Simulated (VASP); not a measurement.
# SrC2 (R-3m) in VASP: notebook

SrC2 is run at these levels: PBEsol; tasks: single point.

Everything below comes from runs of VASP 6.6.1. Logs are shortened: lines on timing, memory, paths and dates and some standing lists are left out, and cuts for length are marked.

### 1 The cell of the first run

It takes space group R-3m (No. 166, trigonal). Conventional cell: a = 5.035 Å, b = 5.035 Å, c = 6.920 Å, α = 90.00°, β = 90.00°, γ = 120.00°. Sr (site symmetry -3m) has 14 C at 2.83 to 3.41 Å within 3.7 Å. Within 1.7 Å of C (site symmetry 3m) lie 1 C at 1.27 Å.

### 2 Single point, PBEsol

Input file INCAR:

```
PREC = Accurate
ENCUT = 520
EDIFF = 1E-6
ISMEAR = 0
SIGMA = 0.01
LREAL = F
LASPH = T
NELM = 80
ALGO = Normal
ISIF = 2
LWAVE = F
LCHARG = F
GGA = PS
NBANDS = 16
```

Input file KPOINTS:

```
regular mesh
0
Gamma
  2 2 2
```

Input file POSCAR:

```
SrC2
1.0
    2.5173300000      1.4533800000      2.3066600000
   -2.5173300000      1.4533800000      2.3066600000
    0.0000000000     -2.9067600000      2.3066600000
Sr C
1 2
Direct
    0.0000000000      0.0000000000      0.0000000000
    0.5915600000      0.5915600000      0.5915600000
    0.4084400000      0.4084400000      0.4084400000
```

Potentials or basis: VASP PAW PBE potentials, release 64 (Sr_sv, C).

On the command line:

```sh
$ cat potpaw_PBE.64/Sr_sv/POTCAR potpaw_PBE.64/C/POTCAR > POTCAR
$ mpirun -np 1 vasp_std > vasp.out
```

OUTCAR:

```text
PREC = Accurate
   ENCUT = 520
   EDIFF = 1E-6
   ISMEAR = 0
   LREAL = F
   LASPH = T
   NELM = 80
   ISIF = 2
   GGA = PS

 ion  position               nearest neighbor table
   1  0.000  0.000  0.000-   2 2.83   3 2.83   2 2.95   3 2.95   2 2.95   2 2.95   3 2.95   3 2.95
                             2 3.41   3 3.41   3 3.41   2 3.41   3 3.41   2 3.41
   2  0.592  0.592  0.592-   3 1.27   1 2.83   1 2.95   1 2.95   1 2.95   1 3.41   1 3.41   1 3.41

   3  0.408  0.408  0.408-   2 1.27   1 2.83   1 2.95   1 2.95   1 2.95   1 3.41   1 3.41   1 3.41

  LATTYP: Found a trigonal (rhomboedric) cell.
 ALAT       =     3.7107875322
 COS(alpha) =     0.0795967974

  Lattice vectors:

 A1 = (   2.5173300000,   1.4533800000,   2.3066600000)
 A2 = (  -2.5173300000,   1.4533800000,   2.3066600000)
 A3 = (   0.0000000000,  -2.9067600000,   2.3066600000)

Analysis of symmetry for initial positions (statically):
=====================================================================
 Subroutine PRICEL returns:
 Original cell was already a primitive cell.

 Routine SETGRP: Setting up the symmetry group for a
 trigonal (rhombohedral) supercell.

 Subroutine GETGRP returns: Found 12 space group operations
 (whereof 12 operations were pure point group operations)
 out of a pool of 12 trial point group operations.

The static configuration has the point symmetry D_3d.

Analysis of symmetry for dynamics (positions and initial velocities):
=====================================================================
 Subroutine PRICEL returns:
 Original cell was already a primitive cell.

 Routine SETGRP: Setting up the symmetry group for a
 trigonal (rhombohedral) supercell.

 Subroutine GETGRP returns: Found 12 space group operations
 (whereof 12 operations were pure point group operations)
 out of a pool of 12 trial point group operations.

The dynamic configuration has the point symmetry D_3d.

 Subroutine INISYM returns: Found 12 space group operations
 (whereof 12 operations are pure point group operations),
 and found     1 'primitive' translations

----------------------------------------------------------------------------------------

                                     Primitive cell

  volume of cell :      50.6354

  direct lattice vectors                    reciprocal lattice vectors
     2.517330000  1.453380000  2.306660000     0.198623144  0.114675217  0.144509088
    -2.517330000  1.453380000  2.306660000    -0.198623144  0.114675217  0.144509088
     0.000000000 -2.906760000  2.306660000     0.000000000 -0.229350434  0.144509088

  length of vectors
     3.710787532  3.710787532  3.710786177     0.271080127  0.271080127  0.271080243

  position of ions in fractional coordinates (direct lattice)
     0.000000000  0.000000000  0.000000000
     0.591560000  0.591560000  0.591560000
     0.408440000  0.408440000  0.408440000

  ion indices of the primitive-cell ions
   primitive index   ion index
                 1           1
                 2           2
                 3           3

----------------------------------------------------------------------------------------

 KPOINTS: regular mesh

Automatic generation of k-mesh.
 Grid dimensions read from file:
 generate k-points for:    2    2    2

 Generating k-lattice:

  Cartesian coordinates                     Fractional coordinates (reciprocal lattice)
     0.099311572  0.057337608  0.072254544     0.500000000  0.000000000  0.000000000
    -0.099311572  0.057337608  0.072254544     0.000000000  0.500000000  0.000000000
     0.000000000 -0.114675217  0.072254544     0.000000000  0.000000000  0.500000000

  Length of vectors
     0.135540064  0.135540064  0.135540121

  Shift w.r.t. Gamma in fractional coordinates (k-lattice)
     0.000000000  0.000000000  0.000000000

 Subroutine IBZKPT returns following result:
 ===========================================

 Found      4 irreducible k-points:

 Following reciprocal coordinates:
            Coordinates               Weight
  0.000000  0.000000  0.000000      1.000000
  0.500000 -0.000000  0.000000      3.000000
  0.500000  0.500000  0.000000      3.000000
  0.500000  0.500000  0.500000      1.000000
   k-points           NKPTS =      4   k-points in BZ     NKDIM =      4   number of bands    NBANDS=     16
   number of dos      NEDOS =    301   number of ions     NIONS =      3
   total plane-waves  NPLWV =  21952
   dimension x,y,z NGX =    28 NGY =   28 NGZ =   28
   dimension x,y,z NGXF=    56 NGYF=   56 NGZF=   56
   ions per type =               1   2
   NGX,Y,Z   is equivalent  to a cutoff of  12.54, 12.54, 12.54 a.u.
   NGXF,Y,Z  is equivalent  to a cutoff of  25.09, 25.09, 25.09 a.u.
 SYSTEM =  unknown system
   PREC   = accura    normal or accurate (medium, high low for compatibility)
   ISTART =      0    job   : 0-new  1-cont  2-samecut
   ICHARG =      2    charge: 1-file 2-atom 10-const
   ISPIN  =      1    spin polarized calculation?
   LNONCOLLINEAR =      F non collinear calculations
   LSORBIT =      F    spin-orbit coupling
   LASPH  =      T    aspherical Exc in radial PAW
   ENCUT  =  520.0 eV  38.22 Ry    6.18 a.u.   6.90  6.90  6.90*2*pi/ulx,y,z
   NELM   =     80;   NELMIN=  2; NELMDL= -5     # of ELM steps
   EDIFF  = 0.1E-05   stopping-criterion for ELM
   LREAL  =      F    real-space projection
   EDIFFG = 0.1E-04   stopping-criterion for IOM
   NSW    =      0    number of steps for IOM
   IBRION =     -1    ionic relax: 0-MD 1-quasi-New 2-CG
   NFREE  =      0    steps in history (QN), initial steepest desc. (CG)
   ISIF   =      2    stress and relaxation
   ISYM   =      2    0-nonsym 1-usesym 2-fastsym
   POTIM  = 0.5000    time-step for ionic-motion
   TEBEG  =    0.0;   TEEND  =   0.0 temperature during run
   PSTRESS=    0.0 pullay stress
   NELECT =      18.0000    total number of electrons
   NUPDOWN=      -1.0000    fix difference up-down
   EMIN   =  10.00;   EMAX   =-10.00  energy-range for DOS
   EFERMI =   0.00;   METHOD = LEGACY
   ISMEAR =     0;   SIGMA  =   0.01  broadening in eV -4-tet -1-fermi 0-gaus
   EFERMI_NEDOS =   21; number of points for ismear=-14 and -15
   IALGO  =     38    algorithm
   IMIX   =      4    mixing-type and parameters
     AMIX     =   0.40;   BMIX     =  1.00
     AMIX_MAG =   1.60;   BMIX_MAG =  1.00
  volume/ion in A,a.u.               =      16.88       113.90
  Fermi-wavevector in a.u.,A,eV,Ry     =   1.159705  2.191525 18.298696  1.344916
  Thomas-Fermi vector in A             =   2.296295
   LORBIT       =      0    0 simple, 1 ext, 2 COOP (PROOUT), +10 PAW based schemes
   GGA     = PS    functional components
   LHFCALC =     F    Hartree Fock is set to
   AEXX    =    0.0000 exact exchange contribution
   IVDW    =     0    specifies the selected vdW correction
   LEPSILON=     F    determine dielectric tensor
   LRPA    =     F    only Hartree local field effects (RPA)
 non-spin polarized calculation
 Gauss-broadening in eV      SIGMA  =   0.01
  energy-cutoff  :      520.00
  volume of cell :       50.64
 maximum number of plane-waves:      1388
 NGX is ok and might be reduce to    28
   NGX = 13   NGY = 13   NGZ = 13

 number of electron      18.0000000 magnetization

 Free energy of the ion-electron system (eV)
  ---------------------------------------------------
  ext. energy  EPLUGINS =         0.00000000
  ---------------------------------------------------
  free energy    TOTEN  =       -20.13099748 eV

  energy without entropy =      -20.13099748  energy(sigma->0) =      -20.13099748

 E-fermi :   1.9701     XC(G=0):  -9.7870

 val. band max:        1.8758182054   @ k =   0.5000   0.5000   0.5000
 cond. band min:       3.5263546441   @ k =   0.0000   0.0000   0.0000
 fundamental gap:      1.6505364388
 Fermi energy:         1.9701063225

 k-point     1 :       0.0000    0.0000    0.0000
  band No.  band energies     occupation
      1     -32.1385      2.00000
      2     -14.0314      2.00000
      3     -14.0314      2.00000
      4     -13.9380      2.00000
      5     -10.7066      2.00000
      6      -0.5601      2.00000
      7      -0.4755      2.00000
      8       1.2035      2.00000
      9       1.2035      2.00000
     10       3.5264      0.00000
     11       3.5264      0.00000
     12       8.0014      0.00000
     13       8.0015      0.00000
     14       8.8400      0.00000
     15      10.3565      0.00000
     16      11.3229      0.00000

 k-point     2 :       0.5000   -0.0000    0.0000
  band No.  band energies     occupation
      1     -32.1067      2.00000
      2     -14.5646      2.00000
      3     -13.9861      2.00000
      4     -13.9173      2.00000
      5     -10.1441      2.00000
      6      -2.6497      2.00000
      7       0.1706      2.00000
      8       0.9212      2.00000
      9       0.9562      2.00000
     10       5.4720      0.00000
     11       5.8725      0.00000
     12       7.8296      0.00000
     13       8.2507      0.00000
     14       9.3653      0.00000
     15       9.4065      0.00000
     16       9.8788      0.00000

 k-point     3 :       0.5000    0.5000    0.0000
  band No.  band energies     occupation
      1     -32.0769      2.00000
      2     -14.3982      2.00000
      3     -14.3712      2.00000
      4     -13.9099      2.00000
      5     -10.2566      2.00000
      6      -1.9945      2.00000
      7      -0.4960      2.00000
      8       0.4109      2.00000
      9       1.2391      2.00000
     10       4.0571      0.00000
     11       6.5259      0.00000
     12       7.2739      0.00000
     13       8.2898      0.00000
     14      11.0075      0.00000
     15      11.4519      0.00000
     16      11.6138      0.00000

 k-point     4 :       0.5000    0.5000    0.5000
  band No.  band energies     occupation
      1     -32.0485      2.00000
      2     -14.3105      2.00000
      3     -14.2921      2.00000
      4     -14.2921      2.00000
      5      -9.9908      2.00000
      6      -3.0053      2.00000
      7      -1.0880      2.00000
      8      -1.0880      2.00000
      9       1.8758      2.00000
     10       7.4833      0.00000
     11       7.4833      0.00000
     12       9.6311      0.00000
     13       9.6311      0.00000
     14      10.2397      0.00000
     15      10.5504      0.00000
     16      11.1577      0.00000

------------------------ aborting loop because EDIFF is reached ----------------------------------------

  FORCE on cell =-STRESS in cart. coord.  units (eV):
  Direction    XX          YY          ZZ          XY          YZ          ZX
  --------------------------------------------------------------------------------------
  -------------------------------------------------------------------------------------
  Total       -0.1058296     -0.1058294     -0.0238618      0.0000000     -0.0000000      0.0000000
  in kB       -3.3486016     -3.3485963     -0.7550226      0.0000000     -0.0000000      0.0000000
  external PRESSURE =      -2.4840735 kB  Pullay stress =       0.0000000 kB

 VOLUME and BASIS-vectors are now :
 -----------------------------------------------------------------------------
  energy-cutoff  :      520.00
  volume of cell :       50.64
      direct lattice vectors                 reciprocal lattice vectors
     2.517330000  1.453380000  2.306660000     0.198623144  0.114675217  0.144509088
    -2.517330000  1.453380000  2.306660000    -0.198623144  0.114675217  0.144509088
     0.000000000 -2.906760000  2.306660000     0.000000000 -0.229350434  0.144509088

 POSITION                                       TOTAL-FORCE (eV/Angst)
 -----------------------------------------------------------------------------------
      0.00000      0.00000      0.00000         0.000000     -0.000000      0.000000
      0.00000      0.00000      4.09358         0.000000     -0.000000     -1.030746
      0.00000      0.00000      2.82640         0.000000      0.000000      1.030746
 -----------------------------------------------------------------------------------
    total drift:                                0.000000     -0.000000      0.000000

  FREE ENERGIE OF THE ION-ELECTRON SYSTEM (eV)
  ---------------------------------------------------
  free  energy   TOTEN  =       -20.1309974782 eV

  energy  without entropy=      -20.1309974782  energy(sigma->0) =      -20.13099748
```

It took 9.4 s on 1 thread of Intel Xeon 8259CL, shared host; peak memory 0.15 GiB.

Results:

```yaml
Free_energy: -20.1310 eV
Pressure: -0.2 GPa
Largest_force: 1.031 eV/Å
Band_gap_on_the_k_mesh: 1.65 eV, indirect (least direct gap 2.32 eV)
```

Forces in eV/Å, atoms in the order of the input:
```
Sr   0.000  0.000  0.000
C    0.000  0.000 -1.031
C    0.000  0.000  1.031
```

Stress tensor (GPa, compression positive):
```
-0.33  0.00  0.00
 0.00 -0.33  0.00
 0.00  0.00 -0.08
```

Levels at points of the mesh, in eV from the valence-band top:
```csv
k point,band 5,band 6,band 7,band 8,band 9,band 10,band 11,band 12,band 13,band 14
"(0.00, 0.00, 0.00)",-12.58,-2.44,-2.35,-0.67,-0.67,1.65,1.65,6.13,6.13,6.96
"(0.50, 0.00, 0.00)",-12.02,-4.53,-1.71,-0.95,-0.92,3.60,4.00,5.95,6.37,7.49
"(0.50, 0.50, 0.00)",-12.13,-3.87,-2.37,-1.46,-0.64,2.18,4.65,5.40,6.41,9.13
"(0.50, 0.50, 0.50)",-11.87,-4.88,-2.96,-2.96,0.00,5.61,5.61,7.76,7.76,8.36
```

Caveat: the k points lie up to 0.85 Å⁻¹ apart; the PAW data sets were made with another functional, which shifts forces and pressure a little.

### 3 Single point, PBEsol

Input file INCAR:

```
SYSTEM = SrC2
PREC = Accurate
ENCUT = 520
EDIFF = 1E-6
ISMEAR = 0
SIGMA = 0.01
LREAL = .False.
LASPH = .True.
NELM = 80
ALGO = Normal
ISIF = 2
LWAVE = .False.
LCHARG = .False.
GGA = PS
NBANDS = 16
```

Input file KPOINTS:

```
Automatic mesh
0
Gamma
  4 4 4
  0 0 0
```

POSCAR is that of step 2.

Potentials or basis: VASP PAW PBE potentials, release 64 (Sr_sv, C).

On the command line:

```sh
$ cat potpaw_PBE.64/Sr_sv/POTCAR potpaw_PBE.64/C/POTCAR > POTCAR
$ mpirun -np 1 vasp_std > vasp.out
```

Wall time 18 s (1 thread of Intel Xeon 8259CL, shared host); peak memory 0.16 GiB.

The run converged. Its results:

```yaml
Free_energy: -20.4825 eV
Pressure: -2.5 GPa
Largest_force: 0.025 eV/Å
Band_gap_on_the_k_mesh: 1.71 eV, indirect (least direct gap 2.47 eV)
```

Forces in eV/Å, atoms in the order of the input:
```
Sr   0.000  0.000  0.000
C    0.000  0.000  0.025
C    0.000  0.000 -0.025
```

Stress tensor (GPa, compression positive):
```
-2.73  0.00  0.00
 0.00 -2.73  0.00
 0.00  0.00 -2.01
```

Levels at points of the mesh, in eV from the valence-band top:
```tsv
k point	band 6	band 7	band 8	band 9	band 10	band 11	band 12	band 13
(0.00, 0.00, 0.00)	-2.46	-2.36	-0.76	-0.76	1.71	1.71	6.20	6.20
(0.50, 0.00, 0.00)	-4.52	-1.75	-1.00	-0.98	3.71	3.98	5.94	6.44
(0.50, 0.50, 0.00)	-3.87	-2.42	-1.46	-0.72	2.24	4.70	5.49	6.44
(0.50, 0.50, 0.50)	-4.87	-3.00	-3.00	-0.01	5.62	5.62	7.80	7.80
```

Caveat: the k points lie up to 0.43 Å⁻¹ apart; the PAW data sets were made with another functional, which shifts forces and pressure a little. A k mesh can miss the band edges.
